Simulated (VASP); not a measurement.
# VIr3 (Pm-3m) in VASP: further runs

The runs below take VIr3 through single point, with PBEsol.

All numbers are computed with VASP 6.6.1; they aren't measurements. Logs are shortened: lines on timing, memory, paths and dates and some standing lists are left out, and cuts for length are marked.

### Step 1. The cell of the first run

Symmetry: Pm-3m, No. 221, cubic system. The conventional cell has a = 3.717 Å, b = 3.717 Å, c = 3.717 Å, α = 90.00°, β = 90.00°, γ = 90.00°. Within 3.5 Å of V (site symmetry m-3m) lie 12 Ir at 2.63 Å. Ir (site symmetry 4/mmm) has 4 V at 2.63 Å and 8 Ir at 2.63 Å within 3.5 Å.

### Step 2. Single point, PBEsol (12.84 Å³/atom)

Contents of INCAR:

```
PREC = Accurate
ENCUT = 520
EDIFF = 1E-6
ISMEAR = 0
SIGMA = 0.1
LREAL = False
LASPH = True
NELM = 100
ALGO = Fast
ISIF = 2
LWAVE = False
LCHARG = False
GGA = PS
NBANDS = 28
```

Contents of KPOINTS:

```
regular mesh
0
Gamma
  12 12 12
```

Contents of POSCAR:

```
VIr3
1.0
    3.7167024021      0.0000000000      0.0000000000
    0.0000000000      3.7167024021      0.0000000000
    0.0000000000      0.0000000000      3.7167024021
V Ir
1 3
Direct
    0.0000000000      0.0000000000      0.0000000000
    0.0000000000      0.5000000000      0.5000000000
    0.5000000000      0.0000000000      0.5000000000
    0.5000000000      0.5000000000      0.0000000000
```

Potentials or basis: VASP PAW PBE potentials, release 64 (V_sv, Ir).

Run with:

```sh
cat potpaw_PBE.64/V_sv/POTCAR potpaw_PBE.64/Ir/POTCAR > POTCAR
mpirun -np 1 vasp_std > vasp.out
```

OUTCAR:

```text
PREC = Accurate
   ENCUT = 520
   EDIFF = 1E-6
   ISMEAR = 0
   LREAL = False
   LASPH = True
   NELM = 100
   ISIF = 2
   GGA = PS

 ion  position               nearest neighbor table
   1  0.000  0.000  0.000-   2 2.63   3 2.63   4 2.63   2 2.63   3 2.63   2 2.63   4 2.63   2 2.63
                             3 2.63   4 2.63   3 2.63   4 2.63
   2  0.000  0.500  0.500-   1 2.63   3 2.63   4 2.63   1 2.63   4 2.63   1 2.63   3 2.63   1 2.63
                             3 2.63   4 2.63   4 2.63   3 2.63
   3  0.500  0.000  0.500-   1 2.63   2 2.63   4 2.63   1 2.63   4 2.63   2 2.63   4 2.63   4 2.63
                             1 2.63   2 2.63   1 2.63   2 2.63
   4  0.500  0.500  0.000-   1 2.63   2 2.63   3 2.63   2 2.63   3 2.63   1 2.63   3 2.63   3 2.63
                             1 2.63   2 2.63   2 2.63   1 2.63

  LATTYP: Found a simple cubic cell.
 ALAT       =     3.7167024021

  Lattice vectors:

 A1 = (   3.7167024021,   0.0000000000,   0.0000000000)
 A2 = (   0.0000000000,   3.7167024021,   0.0000000000)
 A3 = (   0.0000000000,   0.0000000000,   3.7167024021)

Analysis of symmetry for initial positions (statically):
=====================================================================
 Subroutine PRICEL returns:
 Original cell was already a primitive cell.

 Routine SETGRP: Setting up the symmetry group for a
 simple cubic supercell.

 Subroutine GETGRP returns: Found 48 space group operations
 (whereof 48 operations were pure point group operations)
 out of a pool of 48 trial point group operations.

The static configuration has the point symmetry O_h .

Analysis of symmetry for dynamics (positions and initial velocities):
=====================================================================
 Subroutine PRICEL returns:
 Original cell was already a primitive cell.

 Routine SETGRP: Setting up the symmetry group for a
 simple cubic supercell.

 Subroutine GETGRP returns: Found 48 space group operations
 (whereof 48 operations were pure point group operations)
 out of a pool of 48 trial point group operations.

The dynamic configuration has the point symmetry O_h .

 Subroutine INISYM returns: Found 48 space group operations
 (whereof 48 operations are pure point group operations),
 and found     1 'primitive' translations

----------------------------------------------------------------------------------------

                                     Primitive cell

  volume of cell :      51.3421

  direct lattice vectors                    reciprocal lattice vectors
     3.716702402  0.000000000  0.000000000     0.269055709  0.000000000  0.000000000
     0.000000000  3.716702402  0.000000000     0.000000000  0.269055709  0.000000000
     0.000000000  0.000000000  3.716702402     0.000000000  0.000000000  0.269055709

  length of vectors
     3.716702402  3.716702402  3.716702402     0.269055709  0.269055709  0.269055709

  position of ions in fractional coordinates (direct lattice)
     0.000000000  0.000000000  0.000000000
     0.000000000  0.500000000  0.500000000
     0.500000000  0.000000000  0.500000000
     0.500000000  0.500000000  0.000000000

  ion indices of the primitive-cell ions
   primitive index   ion index
                 1           1
                 2           2
                 3           3
                 4           4

----------------------------------------------------------------------------------------

 KPOINTS: regular mesh

Automatic generation of k-mesh.
 Grid dimensions read from file:
 generate k-points for:   12   12   12

 Generating k-lattice:

  Cartesian coordinates                     Fractional coordinates (reciprocal lattice)
     0.022421309  0.000000000  0.000000000     0.083333333  0.000000000  0.000000000
     0.000000000  0.022421309  0.000000000     0.000000000  0.083333333  0.000000000
     0.000000000  0.000000000  0.022421309     0.000000000  0.000000000  0.083333333

  Length of vectors
     0.022421309  0.022421309  0.022421309

  Shift w.r.t. Gamma in fractional coordinates (k-lattice)
     0.000000000  0.000000000  0.000000000

 Subroutine IBZKPT returns following result:
 ===========================================

 Found     84 irreducible k-points:

 Following reciprocal coordinates:
            Coordinates               Weight
  0.000000  0.000000  0.000000      1.000000
  0.083333  0.000000  0.000000      6.000000
  0.166667  0.000000  0.000000      6.000000
  0.250000  0.000000  0.000000      6.000000
  0.333333  0.000000  0.000000      6.000000
  0.416667  0.000000  0.000000      6.000000
[... 16 lines left out ...]
  0.333333  0.333333  0.000000     12.000000
  0.416667  0.333333  0.000000     24.000000
 [... further k-points ...]
   k-points           NKPTS =     84   k-points in BZ     NKDIM =     84   number of bands    NBANDS=     28
   number of dos      NEDOS =    301   number of ions     NIONS =      4
   total plane-waves  NPLWV =  21952
   dimension x,y,z NGX =    28 NGY =   28 NGZ =   28
   dimension x,y,z NGXF=    56 NGYF=   56 NGZF=   56
   ions per type =               1   3
   NGX,Y,Z   is equivalent  to a cutoff of  12.52, 12.52, 12.52 a.u.
   NGXF,Y,Z  is equivalent  to a cutoff of  25.05, 25.05, 25.05 a.u.
 SYSTEM =  unknown system
   PREC   = accura    normal or accurate (medium, high low for compatibility)
   ISTART =      0    job   : 0-new  1-cont  2-samecut
   ICHARG =      2    charge: 1-file 2-atom 10-const
   ISPIN  =      1    spin polarized calculation?
   LNONCOLLINEAR =      F non collinear calculations
   LSORBIT =      F    spin-orbit coupling
   LASPH  =      T    aspherical Exc in radial PAW
   ENCUT  =  520.0 eV  38.22 Ry    6.18 a.u.   6.91  6.91  6.91*2*pi/ulx,y,z
   NELM   =    100;   NELMIN=  2; NELMDL= -5     # of ELM steps
   EDIFF  = 0.1E-05   stopping-criterion for ELM
   LREAL  =      F    real-space projection
   EDIFFG = 0.1E-04   stopping-criterion for IOM
   NSW    =      0    number of steps for IOM
   IBRION =     -1    ionic relax: 0-MD 1-quasi-New 2-CG
   NFREE  =      0    steps in history (QN), initial steepest desc. (CG)
   ISIF   =      2    stress and relaxation
   ISYM   =      2    0-nonsym 1-usesym 2-fastsym
   POTIM  = 0.5000    time-step for ionic-motion
   TEBEG  =    0.0;   TEEND  =   0.0 temperature during run
   PSTRESS=    0.0 pullay stress
   NELECT =      40.0000    total number of electrons
   NUPDOWN=      -1.0000    fix difference up-down
   EMIN   =  10.00;   EMAX   =-10.00  energy-range for DOS
   EFERMI =   0.00;   METHOD = LEGACY
   ISMEAR =     0;   SIGMA  =   0.10  broadening in eV -4-tet -1-fermi 0-gaus
   EFERMI_NEDOS =   21; number of points for ismear=-14 and -15
   IALGO  =     68    algorithm
   IMIX   =      4    mixing-type and parameters
     AMIX     =   0.40;   BMIX     =  1.00
     AMIX_MAG =   1.60;   BMIX_MAG =  1.00
  volume/ion in A,a.u.               =      12.84        86.62
  Fermi-wavevector in a.u.,A,eV,Ry     =   1.506389  2.846662 30.874433  2.269207
  Thomas-Fermi vector in A             =   2.617113
   LORBIT       =      0    0 simple, 1 ext, 2 COOP (PROOUT), +10 PAW based schemes
   GGA     = PS    functional components
   LHFCALC =     F    Hartree Fock is set to
   AEXX    =    0.0000 exact exchange contribution
   IVDW    =     0    specifies the selected vdW correction
   LEPSILON=     F    determine dielectric tensor
   LRPA    =     F    only Hartree local field effects (RPA)
 non-spin polarized calculation
 RMM-DIIS sequential band-by-band and
 Gauss-broadening in eV      SIGMA  =   0.10
  energy-cutoff  :      520.00
  volume of cell :       51.34
 maximum number of plane-waves:      1409
 NGX is ok and might be reduce to    28
   NGX = 13   NGY = 13   NGZ = 13

 number of electron      40.0000016 magnetization

 Free energy of the ion-electron system (eV)
  ---------------------------------------------------
  ext. energy  EPLUGINS =         0.00000000
  ---------------------------------------------------
  free energy    TOTEN  =       -40.82936942 eV

  energy without entropy =      -40.82087780  energy(sigma->0) =      -40.82512361

 E-fermi :  11.4636     XC(G=0): -14.3600

 val. band max:       11.4389298262   @ k =   0.2500   0.2500   0.0000
 cond. band min:      11.4743536656   @ k =   0.3333   0.3333   0.0000
 fundamental gap:      0.0354238393
 Fermi energy:        11.4636026181

 k-point     1 :       0.0000    0.0000    0.0000
  band No.  band energies     occupation
      1     -53.1408      2.00000
      2     -27.1031      2.00000
      3     -27.1031      2.00000
      4     -27.1031      2.00000
      5       0.4739      2.00000
      6       3.1755      2.00000
[... 20 lines left out ...]
     27      14.0560      0.00000
     28      14.0560      0.00000

 k-point     2 :       0.0833    0.0000    0.0000
  band No.  band energies     occupation
      1     -53.1406      2.00000
      2     -27.1053      2.00000
      3     -27.1036      2.00000
      4     -27.1036      2.00000
      5       0.5834      2.00000
      6       3.2536      2.00000
[... 20 lines left out ...]
     27      15.1639      0.00000
     28      15.1639      0.00000

 k-point     3 :       0.1667    0.0000    0.0000
  band No.  band energies     occupation
      1     -53.1401      2.00000
      2     -27.1112      2.00000
      3     -27.1050      2.00000
      4     -27.1050      2.00000
      5       0.9045      2.00000
      6       3.4786      2.00000
[... 20 lines left out ...]
     27      16.4946      0.00000
     28      16.4946      0.00000

 k-point     4 :       0.2500    0.0000    0.0000
  band No.  band energies     occupation
      1     -53.1394      2.00000
      2     -27.1193      2.00000
      3     -27.1069      2.00000
      4     -27.1069      2.00000
      5       1.4109      2.00000
      6       3.8177      2.00000
[... 578 lines left out ...]
     27      17.1507      0.00000
     28      18.1440      0.00000

 k-point    23 :       0.3333    0.3333    0.0000
  band No.  band energies     occupation
      1     -53.1378      2.00000
      2     -27.1260      2.00000
      3     -27.1194      2.00000
      4     -27.1140      2.00000
      5       3.3111      2.00000
      6       5.1736      2.00000
[... 20 lines left out ...]
     27      15.3558      0.00000
     28      17.9034      0.00000

 k-point    24 :       0.4167    0.3333    0.0000
  band No.  band energies     occupation
      1     -53.1376      2.00000
      2     -27.1268      2.00000
      3     -27.1209      2.00000
      4     -27.1153      2.00000
      5       3.8706      2.00000
      6       5.1531      2.00000
[... 20 lines left out ...]
     27      16.0148      0.00000
     28      17.3662      0.00000

 [... further k-points ...]

------------------------ aborting loop because EDIFF is reached ----------------------------------------

  FORCE on cell =-STRESS in cart. coord.  units (eV):
  Direction    XX          YY          ZZ          XY          YZ          ZX
  --------------------------------------------------------------------------------------
  -------------------------------------------------------------------------------------
  Total        8.4844254      8.4844254      8.4844254      0.0000000     -0.0000000      0.0000000
  in kB      264.7644368    264.7644368    264.7644368      0.0000000     -0.0000000      0.0000000
  external PRESSURE =     264.7644368 kB  Pullay stress =       0.0000000 kB

 VOLUME and BASIS-vectors are now :
 -----------------------------------------------------------------------------
  energy-cutoff  :      520.00
  volume of cell :       51.34
      direct lattice vectors                 reciprocal lattice vectors
     3.716702402  0.000000000  0.000000000     0.269055709  0.000000000  0.000000000
     0.000000000  3.716702402  0.000000000     0.000000000  0.269055709  0.000000000
     0.000000000  0.000000000  3.716702402     0.000000000  0.000000000  0.269055709

 POSITION                                       TOTAL-FORCE (eV/Angst)
 -----------------------------------------------------------------------------------
      0.00000      0.00000      0.00000         0.000000      0.000000      0.000000
      0.00000      1.85835      1.85835         0.000000      0.000000      0.000000
      1.85835      0.00000      1.85835         0.000000      0.000000      0.000000
      1.85835      1.85835      0.00000         0.000000      0.000000      0.000000
 -----------------------------------------------------------------------------------
    total drift:                                0.000000      0.000000      0.000000

  FREE ENERGIE OF THE ION-ELECTRON SYSTEM (eV)
  ---------------------------------------------------
  free  energy   TOTEN  =       -40.8293694207 eV

  energy  without entropy=      -40.8208778025  energy(sigma->0) =      -40.82512361
```

Wall time 1.7 min (1 thread of AMD EPYC 7R13 (Zen 3), shared host); peak memory 0.2 GiB.

What came out:

```
Free energy            : -40.8294 eV
Pressure               : 26.5 GPa
Band gap on the k mesh : zero (bands 20 and 21 overlap by 3.24 eV)
```

Caveat: the cell stands under pressure; the PAW data sets were made with another functional, which shifts forces and pressure a little; spin-orbit coupling is left out, which moves the levels of the heavy elements.

### Step 3. Single point, PBEsol (13.25 Å³/atom)

This run uses another cell than the first one, of 13.25 Å³/atom.

Contents of INCAR:

```
SYSTEM = VIr3
ALGO = Fast
EDIFF = 1E-6
ENCUT = 520
GGA = PS
ISIF = 2
ISMEAR = 0
LASPH = .TRUE.
LCHARG = .FALSE.
LREAL = .FALSE.
LWAVE = .FALSE.
NBANDS = 28
NELM = 60
PREC = Accurate
SIGMA = 0.1
```

Contents of KPOINTS:

```
k-points
0
G
  12 12 12
  0 0 0
```

Contents of POSCAR:

```
VIr3
1.0
    3.7558284605      0.0000000000      0.0000000000
    0.0000000000      3.7558284605      0.0000000000
    0.0000000000      0.0000000000      3.7558284605
V Ir
1 3
Direct
    0.0000000000      0.0000000000      0.0000000000
    0.0000000000      0.5000000000      0.5000000000
    0.5000000000      0.0000000000      0.5000000000
    0.5000000000      0.5000000000      0.0000000000
```

Potentials or basis: VASP PAW PBE potentials, release 64 (V_sv, Ir).

Run with:

```sh
cat potpaw_PBE.64/V_sv/POTCAR potpaw_PBE.64/Ir/POTCAR > POTCAR
mpirun -np 1 vasp_std > vasp.out
```

OUTCAR:

```text
SYSTEM = VIr3
   EDIFF = 1E-6
   ENCUT = 520
   GGA = PS
   ISIF = 2
   ISMEAR = 0
   LASPH = .TRUE.
   LREAL = .FALSE.
   NELM = 60
   PREC = Accurate

 ion  position               nearest neighbor table
   1  0.000  0.000  0.000-   2 2.66   3 2.66   4 2.66   2 2.66   3 2.66   2 2.66   4 2.66   2 2.66
                             3 2.66   4 2.66   3 2.66   4 2.66
   2  0.000  0.500  0.500-   1 2.66   3 2.66   4 2.66   1 2.66   4 2.66   1 2.66   3 2.66   1 2.66
                             3 2.66   4 2.66   4 2.66   3 2.66
   3  0.500  0.000  0.500-   1 2.66   2 2.66   4 2.66   1 2.66   4 2.66   2 2.66   4 2.66   4 2.66
                             1 2.66   2 2.66   1 2.66   2 2.66
   4  0.500  0.500  0.000-   1 2.66   2 2.66   3 2.66   2 2.66   3 2.66   1 2.66   3 2.66   3 2.66
                             1 2.66   2 2.66   2 2.66   1 2.66

  LATTYP: Found a simple cubic cell.
 ALAT       =     3.7558284605

  Lattice vectors:

 A1 = (   3.7558284605,   0.0000000000,   0.0000000000)
 A2 = (   0.0000000000,   3.7558284605,   0.0000000000)
 A3 = (   0.0000000000,   0.0000000000,   3.7558284605)

Analysis of symmetry for initial positions (statically):
=====================================================================
 Subroutine PRICEL returns:
[... 180 lines left out ...]
 cond. band min:      10.9308075892   @ k =   0.3333   0.3333   0.0000
 fundamental gap:      0.0331031506
 Fermi energy:        10.9266538658

 k-point     1 :       0.0000    0.0000    0.0000
  band No.  band energies     occupation
      1     -53.7088      2.00000
      2     -27.6578      2.00000
      3     -27.6578      2.00000
      4     -27.6578      2.00000
      5       0.2294      2.00000
      6       2.9937      2.00000
[... 733 lines left out ...]
     27      15.2768      0.00000
     28      16.6123      0.00000

 [... further k-points ...]

------------------------ aborting loop because EDIFF is reached ----------------------------------------

  FORCE on cell =-STRESS in cart. coord.  units (eV):
  Direction    XX          YY          ZZ          XY          YZ          ZX
  --------------------------------------------------------------------------------------
  -------------------------------------------------------------------------------------
  Total        4.1091427      4.1091427      4.1091427      0.0000000      0.0000000      0.0000000
  in kB      124.2637796    124.2637796    124.2637796      0.0000000      0.0000000      0.0000000
  external PRESSURE =     124.2637796 kB  Pullay stress =       0.0000000 kB

 VOLUME and BASIS-vectors are now :
 -----------------------------------------------------------------------------
  energy-cutoff  :      520.00
  volume of cell :       52.98
      direct lattice vectors                 reciprocal lattice vectors
     3.755828461  0.000000000  0.000000000     0.266252842  0.000000000  0.000000000
     0.000000000  3.755828461  0.000000000     0.000000000  0.266252842  0.000000000
     0.000000000  0.000000000  3.755828461     0.000000000  0.000000000  0.266252842

 POSITION                                       TOTAL-FORCE (eV/Angst)
 -----------------------------------------------------------------------------------
      0.00000      0.00000      0.00000         0.000000      0.000000      0.000000
      0.00000      1.87791      1.87791         0.000000      0.000000      0.000000
      1.87791      0.00000      1.87791         0.000000      0.000000      0.000000
      1.87791      1.87791      0.00000         0.000000      0.000000      0.000000
 -----------------------------------------------------------------------------------
    total drift:                                0.000000      0.000000      0.000000

  FREE ENERGIE OF THE ION-ELECTRON SYSTEM (eV)
  ---------------------------------------------------
  free  energy   TOTEN  =       -41.0270470630 eV

  energy  without entropy=      -41.0184300984  energy(sigma->0) =      -41.02273858
```

stdout:

```text
POSCAR found type information on POSCAR V Ir
 POSCAR found :  2 types and       4 ions
 scaLAPACK will be used
 -----------------------------------------------------------------------------
|                                                                             |
|                                                                             |
|     You enforced a specific xc type in the INCAR file but a different       |
|     I HOPE YOU KNOW WHAT YOU ARE DOING!                                     |
|                                                                             |
 -----------------------------------------------------------------------------

 LDA part: xc-table for (Slater+PW92), standard interpolation
 POSCAR, INCAR and KPOINTS ok, starting setup
 FFT: planning ... GRIDC
 FFT: planning ... GRID_SOFT
 FFT: planning ... GRID
 WAVECAR not read
 entering main loop
```

Wall time 92 s (1 thread of AMD EPYC 7R13 (Zen 3), shared host); peak memory 0.2 GiB.

Results:

| Quantity | Value |
| --- | --- |
| Free energy | -41.0270 eV |
| Pressure | 12.4 GPa |
| Band gap on the k mesh | zero (bands 20 and 21 overlap by 3.07 eV) |

Levels at points of the mesh, in eV from the Fermi level:
| k point | band 17 | band 18 | band 19 | band 20 | band 21 | band 22 | band 23 | band 24 |
| --- | --- | --- | --- | --- | --- | --- | --- | --- |
| (0.00, 0.00, 0.00) | 1.41 | 1.91 | 1.91 | 2.08 | 2.08 | 2.08 | 2.31 | 2.31 |
| (0.50, 0.00, 0.00) | -1.58 | -1.58 | -1.51 | -0.11 | -0.11 | 0.21 | 0.27 | 1.14 |
| (0.50, 0.50, 0.00) | -2.27 | -2.24 | -2.24 | -1.12 | -0.93 | 0.09 | 0.31 | 0.31 |
| (0.50, 0.50, 0.50) | -0.49 | -0.29 | -0.29 | -0.29 | 1.44 | 1.44 | 1.44 | 1.94 |

Caveat: the cell stands under pressure; the PAW data sets were made with another functional, which shifts forces and pressure a little; spin-orbit coupling is left out, which moves the levels of the heavy elements.

(Continued in part 2 of 2.)

The gap in the log of VASP goes by the Fermi energy; the results here count the filled bands.